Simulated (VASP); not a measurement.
# TaRh3 (Pm-3m) in VASP: a series of runs, part 2 of 2

VASP 6.6.1. The steps go on from the part before.

### 4 Single point, PBEsol

Contents of INCAR:

```
SYSTEM = TaRh3
PREC = Accurate
ENCUT = 520
EDIFF = 1E-6
ISMEAR = 0
SIGMA = 0.15
LREAL = .FALSE.
LASPH = .TRUE.
NELM = 100
ALGO = Normal
ISIF = 2
LWAVE = .FALSE.
LCHARG = .FALSE.
GGA = PS
NBANDS = 36
```

Contents of KPOINTS:

```
Automatic mesh
0
G
  12 12 12
  0 0 0
```

Contents of POSCAR:

```
TaRh3
1.0
    3.8459192251      0.0000000000      0.0000000000
    0.0000000000      3.8459192251      0.0000000000
    0.0000000000      0.0000000000      3.8459192251
Ta Rh
1 3
Direct
    0.0000000000      0.0000000000      0.0000000000
    0.0000000000      0.5000000000      0.5000000000
    0.5000000000      0.0000000000      0.5000000000
    0.5000000000      0.5000000000      0.0000000000
```

Potentials or basis: VASP PAW PBE potentials, release 64 (Ta_pv, Rh_pv).

Started as:

```bash
$ cat potpaw_PBE.64/Ta_pv/POTCAR potpaw_PBE.64/Rh_pv/POTCAR > POTCAR
$ mpirun -np 1 vasp_std > vasp.out
```

OUTCAR:

```text
SYSTEM = TaRh3
   PREC = Accurate
   ENCUT = 520
   EDIFF = 1E-6
   ISMEAR = 0
   LREAL = .FALSE.
   LASPH = .TRUE.
   NELM = 100
   ISIF = 2
   GGA = PS

 ion  position               nearest neighbor table
   1  0.000  0.000  0.000-   2 2.72   3 2.72   4 2.72   2 2.72   3 2.72   2 2.72   4 2.72   2 2.72
                             3 2.72   4 2.72   3 2.72   4 2.72
   2  0.000  0.500  0.500-   1 2.72   3 2.72   4 2.72   1 2.72   4 2.72   1 2.72   3 2.72   1 2.72
                             3 2.72   4 2.72   4 2.72   3 2.72
   3  0.500  0.000  0.500-   1 2.72   2 2.72   4 2.72   1 2.72   4 2.72   2 2.72   4 2.72   4 2.72
                             1 2.72   2 2.72   1 2.72   2 2.72
   4  0.500  0.500  0.000-   1 2.72   2 2.72   3 2.72   2 2.72   3 2.72   1 2.72   3 2.72   3 2.72
                             1 2.72   2 2.72   2 2.72   1 2.72

  LATTYP: Found a simple cubic cell.
 ALAT       =     3.8459192251

  Lattice vectors:

 A1 = (   3.8459192251,   0.0000000000,   0.0000000000)
 A2 = (   0.0000000000,   3.8459192251,   0.0000000000)
 A3 = (   0.0000000000,   0.0000000000,   3.8459192251)

Analysis of symmetry for initial positions (statically):
=====================================================================
 Subroutine PRICEL returns:
 Original cell was already a primitive cell.

 Routine SETGRP: Setting up the symmetry group for a
 simple cubic supercell.

 Subroutine GETGRP returns: Found 48 space group operations
 (whereof 48 operations were pure point group operations)
 out of a pool of 48 trial point group operations.

The static configuration has the point symmetry O_h .

Analysis of symmetry for dynamics (positions and initial velocities):
=====================================================================
 Subroutine PRICEL returns:
 Original cell was already a primitive cell.

 Routine SETGRP: Setting up the symmetry group for a
 simple cubic supercell.

 Subroutine GETGRP returns: Found 48 space group operations
 (whereof 48 operations were pure point group operations)
 out of a pool of 48 trial point group operations.

The dynamic configuration has the point symmetry O_h .

 Subroutine INISYM returns: Found 48 space group operations
 (whereof 48 operations are pure point group operations),
 and found     1 'primitive' translations

----------------------------------------------------------------------------------------

                                     Primitive cell

  volume of cell :      56.8854

  direct lattice vectors                    reciprocal lattice vectors
     3.845919225  0.000000000  0.000000000     0.260015861  0.000000000  0.000000000
     0.000000000  3.845919225  0.000000000     0.000000000  0.260015861  0.000000000
     0.000000000  0.000000000  3.845919225     0.000000000  0.000000000  0.260015861

  length of vectors
     3.845919225  3.845919225  3.845919225     0.260015861  0.260015861  0.260015861

  position of ions in fractional coordinates (direct lattice)
     0.000000000  0.000000000  0.000000000
     0.000000000  0.500000000  0.500000000
     0.500000000  0.000000000  0.500000000
     0.500000000  0.500000000  0.000000000

  ion indices of the primitive-cell ions
   primitive index   ion index
                 1           1
                 2           2
                 3           3
                 4           4

----------------------------------------------------------------------------------------

 KPOINTS: Automatic mesh

Automatic generation of k-mesh.
 Grid dimensions read from file:
 generate k-points for:   12   12   12

 Generating k-lattice:

  Cartesian coordinates                     Fractional coordinates (reciprocal lattice)
     0.021667988  0.000000000  0.000000000     0.083333333  0.000000000  0.000000000
     0.000000000  0.021667988  0.000000000     0.000000000  0.083333333  0.000000000
     0.000000000  0.000000000  0.021667988     0.000000000  0.000000000  0.083333333

  Length of vectors
     0.021667988  0.021667988  0.021667988

  Shift w.r.t. Gamma in fractional coordinates (k-lattice)
     0.000000000  0.000000000  0.000000000

 Subroutine IBZKPT returns following result:
 ===========================================

 Found     84 irreducible k-points:

 Following reciprocal coordinates:
            Coordinates               Weight
  0.000000  0.000000  0.000000      1.000000
  0.083333  0.000000  0.000000      6.000000
  0.166667  0.000000  0.000000      6.000000
  0.250000  0.000000  0.000000      6.000000
  0.333333  0.000000  0.000000      6.000000
  0.416667  0.000000  0.000000      6.000000
[... 16 lines left out ...]
  0.333333  0.333333  0.000000     12.000000
  0.416667  0.333333  0.000000     24.000000
 [... further k-points ...]
   k-points           NKPTS =     84   k-points in BZ     NKDIM =     84   number of bands    NBANDS=     36
   number of dos      NEDOS =    301   number of ions     NIONS =      4
   total plane-waves  NPLWV =  27000
   dimension x,y,z NGX =    30 NGY =   30 NGZ =   30
   dimension x,y,z NGXF=    60 NGYF=   60 NGZF=   60
   ions per type =               1   3
   NGX,Y,Z   is equivalent  to a cutoff of  12.97, 12.97, 12.97 a.u.
   NGXF,Y,Z  is equivalent  to a cutoff of  25.94, 25.94, 25.94 a.u.
 SYSTEM =  TaRh3
   PREC   = accura    normal or accurate (medium, high low for compatibility)
   ISTART =      0    job   : 0-new  1-cont  2-samecut
   ICHARG =      2    charge: 1-file 2-atom 10-const
   ISPIN  =      1    spin polarized calculation?
   LNONCOLLINEAR =      F non collinear calculations
   LSORBIT =      F    spin-orbit coupling
   LASPH  =      T    aspherical Exc in radial PAW
   ENCUT  =  520.0 eV  38.22 Ry    6.18 a.u.   7.15  7.15  7.15*2*pi/ulx,y,z
   NELM   =    100;   NELMIN=  2; NELMDL= -5     # of ELM steps
   EDIFF  = 0.1E-05   stopping-criterion for ELM
   LREAL  =      F    real-space projection
[... 7 lines left out ...]
   TEBEG  =    0.0;   TEEND  =   0.0 temperature during run
   PSTRESS=    0.0 pullay stress
   NELECT =      56.0000    total number of electrons
   NUPDOWN=      -1.0000    fix difference up-down
   EMIN   =  10.00;   EMAX   =-10.00  energy-range for DOS
   EFERMI =   0.00;   METHOD = LEGACY
   ISMEAR =     0;   SIGMA  =   0.15  broadening in eV -4-tet -1-fermi 0-gaus
   EFERMI_NEDOS =   21; number of points for ismear=-14 and -15
   IALGO  =     38    algorithm
   IMIX   =      4    mixing-type and parameters
     AMIX     =   0.40;   BMIX     =  1.00
     AMIX_MAG =   1.60;   BMIX_MAG =  1.00
  volume/ion in A,a.u.               =      14.22        95.97
  Fermi-wavevector in a.u.,A,eV,Ry     =   1.628561  3.077534 36.085518  2.652211
  Thomas-Fermi vector in A             =   2.721171
   LORBIT       =      0    0 simple, 1 ext, 2 COOP (PROOUT), +10 PAW based schemes
   GGA     = PS    functional components
   LHFCALC =     F    Hartree Fock is set to
   AEXX    =    0.0000 exact exchange contribution
   IVDW    =     0    specifies the selected vdW correction
   LEPSILON=     F    determine dielectric tensor
   LRPA    =     F    only Hartree local field effects (RPA)
 non-spin polarized calculation
 Gauss-broadening in eV      SIGMA  =   0.15
  energy-cutoff  :      520.00
  volume of cell :       56.89
 maximum number of plane-waves:      1568
 NGX is ok and might be reduce to    30
   NGX = 15   NGY = 15   NGZ = 15

 number of electron      56.0000036 magnetization

 Free energy of the ion-electron system (eV)
  ---------------------------------------------------
  ext. energy  EPLUGINS =         0.00000000
  ---------------------------------------------------
  free energy    TOTEN  =       -39.46105693 eV

  energy without entropy =      -39.43909313  energy(sigma->0) =      -39.45007503

 E-fermi :  10.5107     XC(G=0): -14.0177

 val. band max:       10.5103164921   @ k =   0.1667   0.1667   0.0000
 cond. band min:      10.5109649287   @ k =   0.4167   0.2500   0.0833
 fundamental gap:      0.0006484366
 Fermi energy:        10.5106732867

 k-point     1 :       0.0000    0.0000    0.0000
  band No.  band energies     occupation
      1     -36.1771      2.00000
      2     -36.1771      2.00000
      3     -36.1771      2.00000
      4     -35.9375      2.00000
      5     -35.9375      2.00000
      6     -35.9375      2.00000
[... 28 lines left out ...]
     35      15.1153      0.00000
     36      15.1153      0.00000
[... 866 lines left out ...]
      6     -35.9431      2.00000
[... 28 lines left out ...]
     35      16.2344      0.00000
     36      17.5924      0.00000

 [... further k-points ...]
[... 5 lines left out ...]
  --------------------------------------------------------------------------------------
  -------------------------------------------------------------------------------------
  Total        0.0561337      0.0561337      0.0561337      0.0000000      0.0000000      0.0000000
  in kB        1.5810067      1.5810067      1.5810067      0.0000000      0.0000000      0.0000000
  external PRESSURE =       1.5810067 kB  Pullay stress =       0.0000000 kB

 VOLUME and BASIS-vectors are now :
 -----------------------------------------------------------------------------
  energy-cutoff  :      520.00
  volume of cell :       56.89
      direct lattice vectors                 reciprocal lattice vectors
     3.845919225  0.000000000  0.000000000     0.260015861  0.000000000  0.000000000
     0.000000000  3.845919225  0.000000000     0.000000000  0.260015861  0.000000000
     0.000000000  0.000000000  3.845919225     0.000000000  0.000000000  0.260015861

 POSITION                                       TOTAL-FORCE (eV/Angst)
 -----------------------------------------------------------------------------------
      0.00000      0.00000      0.00000         0.000000      0.000000      0.000000
      0.00000      1.92296      1.92296         0.000000      0.000000      0.000000
      1.92296      0.00000      1.92296         0.000000      0.000000      0.000000
      1.92296      1.92296      0.00000         0.000000      0.000000      0.000000
 -----------------------------------------------------------------------------------
    total drift:                                0.000000      0.000000     -0.000000

  FREE ENERGIE OF THE ION-ELECTRON SYSTEM (eV)
  ---------------------------------------------------
  free  energy   TOTEN  =       -39.4610569319 eV

  energy  without entropy=      -39.4390931329  energy(sigma->0) =      -39.45007503
```

Run time: 2.8 min. Hardware: 1 thread of Intel Xeon Platinum 8375C at 2.90GHz (Ice Lake), shared host; peak memory 0.27 GiB.

What came out:

| Property | Result |
| --- | --- |
| Free energy | -39.4611 eV |
| Pressure | 0.2 GPa |
| Band gap on the k mesh | zero (bands 28 and 29 overlap by 2.02 eV) |

Levels at points of the mesh, in eV from the Fermi level:
```
           k point  band 24  band 25  band 26  band 27  band 28  band 29  band 30  band 31  band 32  band 33
(0.00, 0.00, 0.00)    -0.53     0.47     1.00     1.00     1.00     3.21     3.21     3.32     3.32     3.32
(0.50, 0.00, 0.00)    -1.53    -1.44    -1.44    -1.32    -0.21     0.75     0.75     1.01     1.65     2.12
(0.50, 0.50, 0.00)    -2.43    -1.96    -1.78    -1.78    -1.23    -1.01     1.41     1.41     1.71     3.04
(0.50, 0.50, 0.50)    -2.30     0.56     0.56     0.56     0.67     0.84     0.84     0.84     2.85     2.85
```

Caveat: the PAW data sets were made with another functional, which shifts forces and pressure a little; spin-orbit coupling is left out, which moves the levels of the heavy elements.

### 5 Single point, PBEsol

This run uses another cell than the first one, of 14.38 Å³/atom.

Contents of INCAR:

```
SYSTEM = TaRh3
PREC = Accurate ; ENCUT = 520
EDIFF = 1E-6 ; ISMEAR = 0
SIGMA = 0.1 ; LREAL = .FALSE.
LASPH = .TRUE. ; NELM = 100
ALGO = Normal ; ISIF = 2
LWAVE = .FALSE. ; LCHARG = .FALSE.
GGA = PS ; NBANDS = 36
```

Contents of KPOINTS:

```
regular mesh
0
G
  6 6 6
  0 0 0
```

Contents of POSCAR:

```
TaRh3
1.0
    3.8600000000      0.0000000000      0.0000000000
    0.0000000000      3.8600000000      0.0000000000
    0.0000000000      0.0000000000      3.8600000000
Ta Rh
1 3
Direct
    0.0000000000      0.0000000000      0.0000000000
    0.0000000000      0.5000000000      0.5000000000
    0.5000000000      0.0000000000      0.5000000000
    0.5000000000      0.5000000000      0.0000000000
```

Started as:

```bash
$ cat potpaw_PBE.64/Ta_pv/POTCAR potpaw_PBE.64/Rh_pv/POTCAR > POTCAR
$ mpirun -np 1 vasp_std > vasp.out
```

Run time: 39 s. Hardware: 1 thread of Intel Xeon Platinum 8375C at 2.90GHz (Ice Lake), shared host; peak memory 0.18 GiB.

Results (log left out):

```yaml
Free_energy: -39.4484 eV
Pressure: -2.9 GPa
Band_gap_on_the_k_mesh: zero (bands 28 and 29 overlap by 1.98 eV)
```

Levels at points of the mesh, in eV from the Fermi level:
```tsv
k point	band 25	band 26	band 27	band 28	band 29	band 30	band 31	band 32
(0.00, 0.00, 0.00)	0.46	1.00	1.00	1.00	3.17	3.17	3.30	3.30
(0.50, 0.00, 0.00)	-1.41	-1.41	-1.29	-0.19	0.75	0.75	1.00	1.63
(0.50, 0.50, 0.00)	-1.92	-1.73	-1.73	-1.21	-0.98	1.40	1.40	1.70
(0.50, 0.50, 0.50)	0.55	0.55	0.55	0.71	0.83	0.83	0.83	2.82
```

Caveat: the PAW data sets were made with another functional, which shifts forces and pressure a little; spin-orbit coupling is left out, which moves the levels of the heavy elements.

### 6 Summary

| task | cell | k mesh | cutoff (eV) | smearing | gap on the mesh (eV) | pressure (GPa) |
| --- | --- | --- | --- | --- | --- | --- |
| single point | a = 3.846 Å, 4 atoms | 12 × 12 × 12 | 520 | gaussian 0.1 eV | none | 0.1 |
| relaxation of cell and atoms | relaxed from a = 3.860 Å, 4 atoms | 12 × 12 × 12 | 600 | gaussian 0.1 eV | none | 0.0 |
| single point | a = 3.846 Å, 4 atoms | 12 × 12 × 12 | 520 | gaussian 0.15 eV | none | 0.2 |
| single point | a = 3.860 Å, 4 atoms | 6 × 6 × 6 | 520 | gaussian 0.1 eV | none | -2.9 |

Alike in all rows: level PBEsol; potentials or basis VASP PAW PBE potentials, release 64 (Ta_pv, Rh_pv); no spin polarisation.

Caveats: the PAW data sets were made with another functional, which shifts forces and pressure a little; spin-orbit coupling is left out, which moves the levels of the heavy elements.

Absolute energies hang on the potentials; compare differences alone.
